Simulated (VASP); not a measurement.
# CaGa2Ni (Cmcm) in VASP: single point with r2SCAN

Aim: the single point of CaGa2Ni with r2SCAN.

All numbers are computed with VASP 6.6.1; they aren't measurements. Logs are shortened: lines on timing, memory, paths and dates and some standing lists are left out, and cuts for length are marked.

**1. The cell of the first run**

The structure is orthorhombic, space group Cmcm (No. 63). The conventional cell has a = 4.034 Å, b = 10.302 Å, c = 6.918 Å, α = 90.00°, β = 90.00°, γ = 90.00°. Within 4.1 Å of Ca (site symmetry m2m) lie 5 Ni at 2.85 to 3.83 Å and 10 Ga at 3.11 to 3.31 Å and 4 Ca at 3.66 to 4.03 Å. Within 3.2 Å of Ni (site symmetry m2m) lie 6 Ga at 2.46 to 2.49 Å and 3 Ca at 2.85 to 3.06 Å. Within 3.5 Å of Ga (site symmetry m) lie 3 Ni at 2.46 to 2.49 Å and 4 Ga at 2.67 to 3.41 Å and 5 Ca at 3.11 to 3.31 Å.

**2. Single point, r2SCAN**

The input, POSCAR:

```
CaGa2Ni
1.0
    4.0336610000      0.0000000000      0.0000000000
    2.0168310000     -5.1511240000      0.0000000000
    0.0000000000      0.0000000000     -6.9178010000
Ca Ni Ga
2 2 4
Direct
    0.4421000000      0.1158000000      0.2500000000
    0.5579000000      0.8842000000      0.7500000000
    0.2814000000      0.4372000000      0.7500000000
    0.7186000000      0.5628000000      0.2500000000
    0.1608000000      0.6784000000      0.4432000000
    0.8392000000      0.3216000000      0.9432000000
    0.8392000000      0.3216000000      0.5568000000
    0.1608000000      0.6784000000      0.0568000000
```

The input, INCAR.step1:

```
SYSTEM = CaGa2Ni
  PREC = Accurate
  ENCUT = 520
  ISMEAR = -1
  SIGMA = 0.014
  LREAL = .FALSE.
  LASPH = .TRUE.
  NELM = 60
  NBANDS = 56
  GGA = PE
  ALGO = Normal
  EDIFF = 1E-4
  LWAVE = .TRUE.
  LCHARG = .FALSE.
```

The input, INCAR.step2:

```
SYSTEM = CaGa2Ni
  PREC = Accurate
  ENCUT = 520
  EDIFF = 1E-6
  ISMEAR = -1
  SIGMA = 0.014
  LREAL = .FALSE.
  LASPH = .TRUE.
  NELM = 60
  ALGO = Normal
  ISIF = 2
  LWAVE = .FALSE.
  LCHARG = .FALSE.
  METAGGA = R2SCAN
  LMIXTAU = .TRUE.
  NBANDS = 56
  ISTART = 1
```

The input, KPOINTS:

```
Automatic mesh
0
G
  7 7 4
  0 0 0
```

Potentials or basis: VASP PAW PBE potentials, release 64 (Ca_sv, Ni, Ga_d).

Command:

```console
$ cat potpaw_PBE.64/Ca_sv/POTCAR potpaw_PBE.64/Ni/POTCAR potpaw_PBE.64/Ga_d/POTCAR > POTCAR
$ cp INCAR.step1 INCAR
$ mpirun -np 1 vasp_std > vasp.out
$ cp INCAR.step2 INCAR
$ mpirun -np 1 vasp_std > vasp.out
```

OUTCAR:

```text
SYSTEM = CaGa2Ni
   PREC = Accurate
   ENCUT = 520
   EDIFF = 1E-6
   ISMEAR = -1
   LREAL = .FALSE.
   LASPH = .TRUE.
   NELM = 60
   ISIF = 2
   METAGGA = R2SCAN
   ISTART = 1

 ion  position               nearest neighbor table
   1  0.442  0.116  0.250-   4 2.85   4 3.06   4 3.06
   2  0.558  0.884  0.750-   3 2.85   3 3.06   3 3.06
   3  0.281  0.437  0.750-   5 2.46   8 2.46   6 2.49   7 2.49   7 2.49   6 2.49   2 2.85   2 3.06
                             2 3.06
   4  0.719  0.563  0.250-   6 2.46   7 2.46   5 2.49   8 2.49   5 2.49   8 2.49   1 2.85   1 3.06
                             1 3.06
   5  0.161  0.678  0.443-   3 2.46   4 2.49   4 2.49   8 2.67   7 2.84   7 2.84
   6  0.839  0.322  0.943-   4 2.46   3 2.49   3 2.49   7 2.67   8 2.84   8 2.84
   7  0.839  0.322  0.557-   4 2.46   3 2.49   3 2.49   6 2.67   5 2.84   5 2.84
   8  0.161  0.678  0.057-   3 2.46   4 2.49   4 2.49   5 2.67   6 2.84   6 2.84

  LATTYP: Found a base centered orthorhombic cell.
 ALAT       =     4.0336610000
 B/A-ratio  =     2.5540688719
 C/A-ratio  =     1.7150179452

  Lattice vectors:

 A1 = (   2.0168300000,   5.1511240000,   0.0000000000)
 A2 = (   2.0168310000,  -5.1511240000,   0.0000000000)
 A3 = (   0.0000000000,   0.0000000000,  -6.9178010000)

Analysis of symmetry for initial positions (statically):
=====================================================================
 Subroutine PRICEL returns:
 Original cell was already a primitive cell.

 Routine SETGRP: Setting up the symmetry group for a
 base centered orthorhombic supercell.

 Subroutine GETGRP returns: Found  8 space group operations
 (whereof  4 operations were pure point group operations)
 out of a pool of  8 trial point group operations.

The static configuration has the point symmetry C_2h.
 The point group associated with its full space group is D_2h.

Analysis of symmetry for dynamics (positions and initial velocities):
=====================================================================
 Subroutine PRICEL returns:
 Original cell was already a primitive cell.

 Routine SETGRP: Setting up the symmetry group for a
 base centered orthorhombic supercell.

 Subroutine GETGRP returns: Found  8 space group operations
 (whereof  4 operations were pure point group operations)
 out of a pool of  8 trial point group operations.

The dynamic configuration has the point symmetry C_2h.
 The point group associated with its full space group is D_2h.

 Subroutine INISYM returns: Found  8 space group operations
 (whereof  4 operations are pure point group operations),
 and found     1 'primitive' translations

----------------------------------------------------------------------------------------

                                     Primitive cell

  volume of cell :     143.7373

  direct lattice vectors                    reciprocal lattice vectors
     4.033661000  0.000000000  0.000000000     0.247913744  0.097066218  0.000000000
     2.016831000 -5.151124000  0.000000000     0.000000000 -0.194132387  0.000000000
     0.000000000  0.000000000 -6.917801000     0.000000000  0.000000000 -0.144554606

  length of vectors
     4.033661000  5.531879043  6.917801000     0.266238756  0.194132387  0.144554606

  position of ions in fractional coordinates (direct lattice)
     0.442100000  0.115800000  0.250000000
     0.557900000  0.884200000  0.750000000
     0.281400000  0.437200000  0.750000000
     0.718600000  0.562800000  0.250000000
     0.160800000  0.678400000  0.443200000
     0.839200000  0.321600000  0.943200000
     0.839200000  0.321600000  0.556800000
     0.160800000  0.678400000  0.056800000

  ion indices of the primitive-cell ions
   primitive index   ion index
                 1           1
                 2           2
                 3           3
                 4           4
                 5           5
                 6           6
                 7           7
                 8           8

----------------------------------------------------------------------------------------

 KPOINTS: Automatic mesh

Automatic generation of k-mesh.
 Grid dimensions read from file:
 generate k-points for:    7    7    4

 Generating k-lattice:

  Cartesian coordinates                     Fractional coordinates (reciprocal lattice)
     0.035416249  0.013866603  0.000000000     0.142857143 -0.000000000  0.000000000
     0.000000000 -0.027733198  0.000000000     0.000000000  0.142857143  0.000000000
     0.000000000  0.000000000 -0.036138652     0.000000000  0.000000000  0.250000000

  Length of vectors
     0.038034108  0.027733198  0.036138652

  Shift w.r.t. Gamma in fractional coordinates (k-lattice)
     0.000000000  0.000000000  0.000000000

 Subroutine IBZKPT returns following result:
 ===========================================

 Found     48 irreducible k-points:

 Following reciprocal coordinates:
            Coordinates               Weight
  0.000000  0.000000  0.000000      1.000000
  0.142857  0.000000  0.000000      4.000000
  0.285714  0.000000  0.000000      4.000000
  0.428571  0.000000  0.000000      4.000000
  0.000000  0.142857  0.000000      2.000000
  0.285714  0.142857  0.000000      2.000000
[... 16 lines left out ...]
  0.428571  0.142857  0.250000      8.000000
 -0.428571  0.142857  0.250000      8.000000
 [... further k-points ...]
   k-points           NKPTS =     48   k-points in BZ     NKDIM =     48   number of bands    NBANDS=     56
   number of dos      NEDOS =    301   number of ions     NIONS =      8
   total plane-waves  NPLWV =  68040
   dimension x,y,z NGX =    30 NGY =   42 NGZ =   54
   dimension x,y,z NGXF=    60 NGYF=   84 NGZF=  108
   ions per type =               2   2   4
   NGX,Y,Z   is equivalent  to a cutoff of  12.36, 12.62, 12.98 a.u.
   NGXF,Y,Z  is equivalent  to a cutoff of  24.73, 25.24, 25.95 a.u.
 SYSTEM =  CaGa2Ni
   PREC   = accura    normal or accurate (medium, high low for compatibility)
   ISTART =      1    job   : 0-new  1-cont  2-samecut
   ICHARG =      0    charge: 1-file 2-atom 10-const
   ISPIN  =      1    spin polarized calculation?
   LNONCOLLINEAR =      F non collinear calculations
   LSORBIT =      F    spin-orbit coupling
   LASPH  =      T    aspherical Exc in radial PAW
   ENCUT  =  520.0 eV  38.22 Ry    6.18 a.u.   7.50 10.29 12.86*2*pi/ulx,y,z
   NELM   =     60;   NELMIN=  2; NELMDL=  0     # of ELM steps
   EDIFF  = 0.1E-05   stopping-criterion for ELM
   LREAL  =      F    real-space projection
   EDIFFG = 0.1E-04   stopping-criterion for IOM
   NSW    =      0    number of steps for IOM
   IBRION =     -1    ionic relax: 0-MD 1-quasi-New 2-CG
   NFREE  =      0    steps in history (QN), initial steepest desc. (CG)
   ISIF   =      2    stress and relaxation
   ISYM   =      2    0-nonsym 1-usesym 2-fastsym
   POTIM  = 0.5000    time-step for ionic-motion
   TEBEG  =    0.0;   TEEND  =   0.0 temperature during run
   PSTRESS=    0.0 pullay stress
   NELECT =      92.0000    total number of electrons
   NUPDOWN=      -1.0000    fix difference up-down
   EMIN   =  10.00;   EMAX   =-10.00  energy-range for DOS
   EFERMI =   0.00;   METHOD = LEGACY
   ISMEAR =    -1;   SIGMA  =   0.01  broadening in eV -4-tet -1-fermi 0-gaus
   EFERMI_NEDOS =   21; number of points for ismear=-14 and -15
   IALGO  =     38    algorithm
   IMIX   =      4    mixing-type and parameters
     AMIX     =   0.40;   BMIX     =  1.00
     AMIX_MAG =   1.60;   BMIX_MAG =  1.00
  volume/ion in A,a.u.               =      17.97       121.25
  Fermi-wavevector in a.u.,A,eV,Ry     =   1.410850  2.666121 27.082379  1.990499
  Thomas-Fermi vector in A             =   2.532762
   LORBIT       =      0    0 simple, 1 ext, 2 COOP (PROOUT), +10 PAW based schemes
   METAGGA = R2SCAN    functional components
   LHFCALC =     F    Hartree Fock is set to
   AEXX    =    0.0000 exact exchange contribution
   IVDW    =     0    specifies the selected vdW correction
   LEPSILON=     F    determine dielectric tensor
   LRPA    =     F    only Hartree local field effects (RPA)
 non-spin polarized calculation
  energy-cutoff  :      520.00
  volume of cell :      143.74
 maximum number of plane-waves:      3900
 NGX is ok and might be reduce to    30
   NGX = 15   NGY = 21   NGZ = 25

 number of electron      92.0000019 magnetization

 Free energy of the ion-electron system (eV)
  ---------------------------------------------------
  ext. energy  EPLUGINS =         0.00000000
  ---------------------------------------------------
  free energy    TOTEN  =       -87.95524890 eV

  energy without entropy =      -87.95179212  energy(sigma->0) =      -87.95352051

 E-fermi :   5.5392     XC(G=0): -11.8074

 val. band max:        5.5387698757   @ k =  -0.1429   0.2857   0.5000
 cond. band min:       5.5526715037   @ k =  -0.1429   0.2857   0.2500
 fundamental gap:      0.0139016279
 Fermi energy:         5.5391783535

 k-point     1 :       0.0000    0.0000    0.0000
  band No.  band energies     occupation
      1     -36.9410      2.00000
      2     -36.9293      2.00000
      3     -17.2441      2.00000
      4     -17.1007      2.00000
      5     -17.0926      2.00000
      6     -17.0919      2.00000
[... 48 lines left out ...]
     55       9.2549      0.00000
     56      10.6169      0.00000

 k-point     2 :       0.1429    0.0000    0.0000
  band No.  band energies     occupation
      1     -36.9404      2.00000
      2     -36.9287      2.00000
      3     -17.2416      2.00000
      4     -17.0996      2.00000
      5     -17.0923      2.00000
      6     -17.0906      2.00000
[... 48 lines left out ...]
     55      10.4168      0.00000
     56      10.6371      0.00000
[... 1237 lines left out ...]
     55      10.4335      0.00000
     56      10.8064      0.00000

 k-point    24 :      -0.4286    0.1429    0.2500
  band No.  band energies     occupation
      1     -36.9359      2.00000
      2     -36.9278      2.00000
      3     -17.2145      2.00000
      4     -17.1374      2.00000
      5     -17.1257      2.00000
      6     -17.1195      2.00000
[... 48 lines left out ...]
     55      10.4082      0.00000
     56      10.4943      0.00000

 [... further k-points ...]

------------------------ aborting loop because EDIFF is reached ----------------------------------------

  FORCE on cell =-STRESS in cart. coord.  units (eV):
  Direction    XX          YY          ZZ          XY          YZ          ZX
  --------------------------------------------------------------------------------------
  -------------------------------------------------------------------------------------
  Total       -0.7129908     -0.1886243     -0.8262150      0.0000000      0.0000000      0.0000000
  in kB       -7.9473995     -2.1025139     -9.2094609      0.0000002      0.0000000      0.0000000
  external PRESSURE =      -6.4197914 kB  Pullay stress =       0.0000000 kB

 VOLUME and BASIS-vectors are now :
 -----------------------------------------------------------------------------
  energy-cutoff  :      520.00
  volume of cell :      143.74
      direct lattice vectors                 reciprocal lattice vectors
     4.033661000  0.000000000  0.000000000     0.247913744  0.097066218  0.000000000
     2.016831000 -5.151124000  0.000000000     0.000000000 -0.194132387  0.000000000
     0.000000000  0.000000000 -6.917801000     0.000000000  0.000000000 -0.144554606

 POSITION                                       TOTAL-FORCE (eV/Angst)
 -----------------------------------------------------------------------------------
      2.01683     -0.59650     -1.72945        -0.000000      0.057569     -0.000000
      4.03366     -4.55462     -5.18835         0.000000     -0.057569      0.000000
      2.01683     -2.25207     -5.18835        -0.000000      0.017392     -0.000000
      4.03366     -2.89905     -1.72945         0.000000     -0.017392      0.000000
      2.01683     -3.49452     -3.06597        -0.000000      0.128783      0.054222
      4.03366     -1.65660     -6.52487         0.000000     -0.128783      0.054222
      4.03366     -1.65660     -3.85183         0.000000     -0.128783     -0.054222
      2.01683     -3.49452     -0.39293        -0.000000      0.128783     -0.054222
 -----------------------------------------------------------------------------------
    total drift:                                0.000000     -0.000000     -0.000000

  FREE ENERGIE OF THE ION-ELECTRON SYSTEM (eV)
  ---------------------------------------------------
  free  energy   TOTEN  =       -87.9552488970 eV

  energy  without entropy=      -87.9517921189  energy(sigma->0) =      -87.95352051
```

Wall time 23 min (1 thread of Intel Xeon 8259CL, shared host); peak memory 0.5 GiB.

Results:

* Free energy: -87.9552 eV
* Pressure: -0.6 GPa
* Largest force: 0.140 eV/Å
* Band gap on the k mesh: zero (bands 46 and 47 overlap by 2.73 eV)

Forces on the atoms (eV/Å):
```
Ca   0.000  0.058  0.000
Ca   0.000 -0.058  0.000
Ni   0.000  0.017  0.000
Ni   0.000 -0.017  0.000
Ga   0.000  0.129  0.054
Ga   0.000 -0.129  0.054
Ga   0.000 -0.129 -0.054
Ga   0.000  0.129 -0.054
```

Stress tensor (GPa, compression positive):
```
-0.79  0.00  0.00
 0.00 -0.21  0.00
 0.00  0.00 -0.92
```

Caveat: the PAW data sets were made with another functional, which shifts forces and pressure a little. Spin polarisation is off, so any magnetic state and its effect on volume and gap are missing.
